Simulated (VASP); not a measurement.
# Lu3Al (Pm-3m) in VASP: single point with LDA

Aim: the single point of Lu3Al with LDA.

Everything below comes from runs of VASP 6.6.1. Logs are shortened: lines on timing, memory, paths and dates and some standing lists are left out, and cuts for length are marked.

**1. The cell of the first run**

Symmetry: Pm-3m, No. 221, cubic system. Conventional cell: a = 4.627 Å, b = 4.627 Å, c = 4.627 Å, α = 90.00°, β = 90.00°, γ = 90.00°. Lu (site symmetry 4/mmm) has 8 Lu at 3.27 Å and 4 Al at 3.27 Å within 4.3 Å. Within 4.3 Å of Al (site symmetry m-3m) lie 12 Lu at 3.27 Å.

**2. Single point, LDA**

INCAR

```
SYSTEM = Lu3Al
PREC     = Accurate       ! precision mode
ENCUT    = 520            ! plane-wave cutoff, eV
EDIFF    = 1E-6           ! SCF threshold, eV
ISMEAR   = -1             ! smearing method
SIGMA    = 0.01           ! smearing width, eV
LREAL    = .FALSE.        ! projectors in reciprocal space
LASPH    = .TRUE.         ! aspherical terms in the spheres
NELM     = 100            ! most SCF steps
ALGO     = Normal         ! electronic algorithm
ISIF     = 2              ! what is computed and relaxed
LWAVE    = .FALSE.        ! write WAVECAR
LCHARG   = .TRUE.         ! write CHGCAR
GGA      = CA             ! functional
LELF     = .TRUE.         ! ELF
LVHAR    = .TRUE.       
NBANDS   = 47             ! bands
```

KPOINTS

```
regular mesh
0
G
  5 5 5
  0 0 0
```

POSCAR

```
Lu3Al
1.0
    4.6265500000      0.0000000000      0.0000000000
    0.0000000000      4.6265500000      0.0000000000
    0.0000000000      0.0000000000      4.6265500000
Lu Al
3 1
Direct
    0.0000000000      0.5000000000      0.5000000000
    0.5000000000      0.0000000000      0.5000000000
    0.5000000000      0.5000000000      0.0000000000
    0.0000000000      0.0000000000      0.0000000000
```

Potentials or basis: VASP PAW PBE potentials, release 64 (Lu, Al).

Run with:

```bash
cat potpaw_PBE.64/Lu/POTCAR potpaw_PBE.64/Al/POTCAR > POTCAR
mpirun -np 1 vasp_std > vasp.out
```

OUTCAR:

```text
SYSTEM = Lu3Al
   PREC = Accurate
   ENCUT = 520
   EDIFF = 1E-6
   ISMEAR = -1
   LREAL = .FALSE.
   LASPH = .TRUE.
   NELM = 100
   ISIF = 2
   GGA = CA

 ion  position               nearest neighbor table
   1  0.000  0.500  0.500-   2 3.27   3 3.27   4 3.27   3 3.27   4 3.27   2 3.27   4 3.27   4 3.27
                             2 3.27   3 3.27   3 3.27   2 3.27
   2  0.500  0.000  0.500-   1 3.27   3 3.27   4 3.27   3 3.27   4 3.27   1 3.27   3 3.27   3 3.27
                             1 3.27   4 3.27   4 3.27   1 3.27
   3  0.500  0.500  0.000-   1 3.27   2 3.27   4 3.27   1 3.27   2 3.27   2 3.27   4 3.27   2 3.27
                             1 3.27   4 3.27   1 3.27   4 3.27
   4  0.000  0.000  0.000-   1 3.27   2 3.27   3 3.27   1 3.27   2 3.27   1 3.27   3 3.27   1 3.27
                             2 3.27   3 3.27   2 3.27   3 3.27

  LATTYP: Found a simple cubic cell.
 ALAT       =     4.6265500000

  Lattice vectors:

 A1 = (   4.6265500000,   0.0000000000,   0.0000000000)
 A2 = (   0.0000000000,   4.6265500000,   0.0000000000)
 A3 = (   0.0000000000,   0.0000000000,   4.6265500000)

Analysis of symmetry for initial positions (statically):
=====================================================================
 Subroutine PRICEL returns:
 Original cell was already a primitive cell.

 Routine SETGRP: Setting up the symmetry group for a
 simple cubic supercell.

 Subroutine GETGRP returns: Found 48 space group operations
 (whereof 48 operations were pure point group operations)
 out of a pool of 48 trial point group operations.

The static configuration has the point symmetry O_h .

Analysis of symmetry for dynamics (positions and initial velocities):
=====================================================================
 Subroutine PRICEL returns:
 Original cell was already a primitive cell.

 Routine SETGRP: Setting up the symmetry group for a
 simple cubic supercell.

 Subroutine GETGRP returns: Found 48 space group operations
 (whereof 48 operations were pure point group operations)
 out of a pool of 48 trial point group operations.

The dynamic configuration has the point symmetry O_h .

 Subroutine INISYM returns: Found 48 space group operations
 (whereof 48 operations are pure point group operations),
 and found     1 'primitive' translations

----------------------------------------------------------------------------------------
[... 80 lines left out ...]
   ENCUT  =  520.0 eV  38.22 Ry    6.18 a.u.   8.60  8.60  8.60*2*pi/ulx,y,z
   NELM   =    100;   NELMIN=  2; NELMDL= -5     # of ELM steps
   EDIFF  = 0.1E-05   stopping-criterion for ELM
   LREAL  =      F    real-space projection
   EDIFFG = 0.1E-04   stopping-criterion for IOM
   NSW    =      0    number of steps for IOM
   IBRION =     -1    ionic relax: 0-MD 1-quasi-New 2-CG
   NFREE  =      0    steps in history (QN), initial steepest desc. (CG)
   ISIF   =      2    stress and relaxation
   ISYM   =      2    0-nonsym 1-usesym 2-fastsym
   POTIM  = 0.5000    time-step for ionic-motion
   TEBEG  =    0.0;   TEEND  =   0.0 temperature during run
   PSTRESS=    0.0 pullay stress
   NELECT =      78.0000    total number of electrons
   NUPDOWN=      -1.0000    fix difference up-down
   EMIN   =  10.00;   EMAX   =-10.00  energy-range for DOS
   EFERMI =   0.00;   METHOD = LEGACY
   ISMEAR =    -1;   SIGMA  =   0.01  broadening in eV -4-tet -1-fermi 0-gaus
   EFERMI_NEDOS =   21; number of points for ismear=-14 and -15
   IALGO  =     38    algorithm
   IMIX   =      4    mixing-type and parameters
     AMIX     =   0.40;   BMIX     =  1.00
     AMIX_MAG =   1.60;   BMIX_MAG =  1.00
  volume/ion in A,a.u.               =      24.76       167.07
  Fermi-wavevector in a.u.,A,eV,Ry     =   1.511875  2.857029 31.099718  2.285765
  Thomas-Fermi vector in A             =   2.621874
   LORBIT       =      0    0 simple, 1 ext, 2 COOP (PROOUT), +10 PAW based schemes
   GGA     = CA    functional components
   LHFCALC =     F    Hartree Fock is set to
   AEXX    =    0.0000 exact exchange contribution
   IVDW    =     0    specifies the selected vdW correction
   LEPSILON=     F    determine dielectric tensor
   LRPA    =     F    only Hartree local field effects (RPA)
 non-spin polarized calculation
  energy-cutoff  :      520.00
  volume of cell :       99.03
 maximum number of plane-waves:      2674
 NGX is ok and might be reduce to    36
   NGX = 17   NGY = 17   NGZ = 17

 number of electron      78.0000033 magnetization

 Free energy of the ion-electron system (eV)
  ---------------------------------------------------
  ext. energy  EPLUGINS =         0.00000000
  ---------------------------------------------------
  free energy    TOTEN  =       -20.48588779 eV

  energy without entropy =      -20.48090150  energy(sigma->0) =      -20.48339464

 E-fermi :   3.0094     XC(G=0): -11.1113

 val. band max:        3.0076475983   @ k =   0.4000   0.2000   0.0000
 cond. band min:       3.0178095527   @ k =   0.2000   0.2000   0.0000
 fundamental gap:      0.0101619544
 Fermi energy:         3.0093504821

 k-point     1 :       0.0000    0.0000    0.0000
  band No.  band energies     occupation
      1     -52.8798      2.00000
      2     -52.8161      2.00000
      3     -52.8161      2.00000
      4     -24.0198      2.00000
      5     -24.0198      2.00000
      6     -24.0198      2.00000
[... 489 lines left out ...]
     46       6.2287      0.00000
     47       6.2287      0.00000

------------------------ aborting loop because EDIFF is reached ----------------------------------------

  FORCE on cell =-STRESS in cart. coord.  units (eV):
  Direction    XX          YY          ZZ          XY          YZ          ZX
  --------------------------------------------------------------------------------------
  -------------------------------------------------------------------------------------
  Total       -2.7937234     -2.7937234     -2.7937234      0.0000000      0.0000000      0.0000000
  in kB      -45.1983113    -45.1983113    -45.1983113      0.0000000      0.0000000      0.0000000
  external PRESSURE =     -45.1983113 kB  Pullay stress =       0.0000000 kB

 VOLUME and BASIS-vectors are now :
 -----------------------------------------------------------------------------
  energy-cutoff  :      520.00
  volume of cell :       99.03
      direct lattice vectors                 reciprocal lattice vectors
     4.626550000  0.000000000  0.000000000     0.216143779  0.000000000  0.000000000
     0.000000000  4.626550000  0.000000000     0.000000000  0.216143779  0.000000000
     0.000000000  0.000000000  4.626550000     0.000000000  0.000000000  0.216143779

 POSITION                                       TOTAL-FORCE (eV/Angst)
 -----------------------------------------------------------------------------------
      0.00000      2.31327      2.31327         0.000000      0.000000      0.000000
      2.31327      0.00000      2.31327         0.000000      0.000000      0.000000
      2.31327      2.31327      0.00000         0.000000      0.000000      0.000000
      0.00000      0.00000      0.00000         0.000000      0.000000      0.000000
 -----------------------------------------------------------------------------------
    total drift:                                0.000000      0.000000      0.000000

  FREE ENERGIE OF THE ION-ELECTRON SYSTEM (eV)
  ---------------------------------------------------
  free  energy   TOTEN  =       -20.4858877857 eV

  energy  without entropy=      -20.4809015007  energy(sigma->0) =      -20.48339464
```

It took 26 s on 1 thread of Intel Xeon Platinum 8488C (Sapphire Rapids), shared host; peak memory 0.19 GiB.

What came out:

```
Free energy            : -20.4859 eV
Pressure               : -4.5 GPa
Band gap on the k mesh : zero (bands 39 and 40 overlap by 0.64 eV)
```

Caveat: the cell stands under tension; the PAW data sets were made with another functional, which shifts forces and pressure a little; spin-orbit coupling is left out, which moves the levels of the heavy elements.
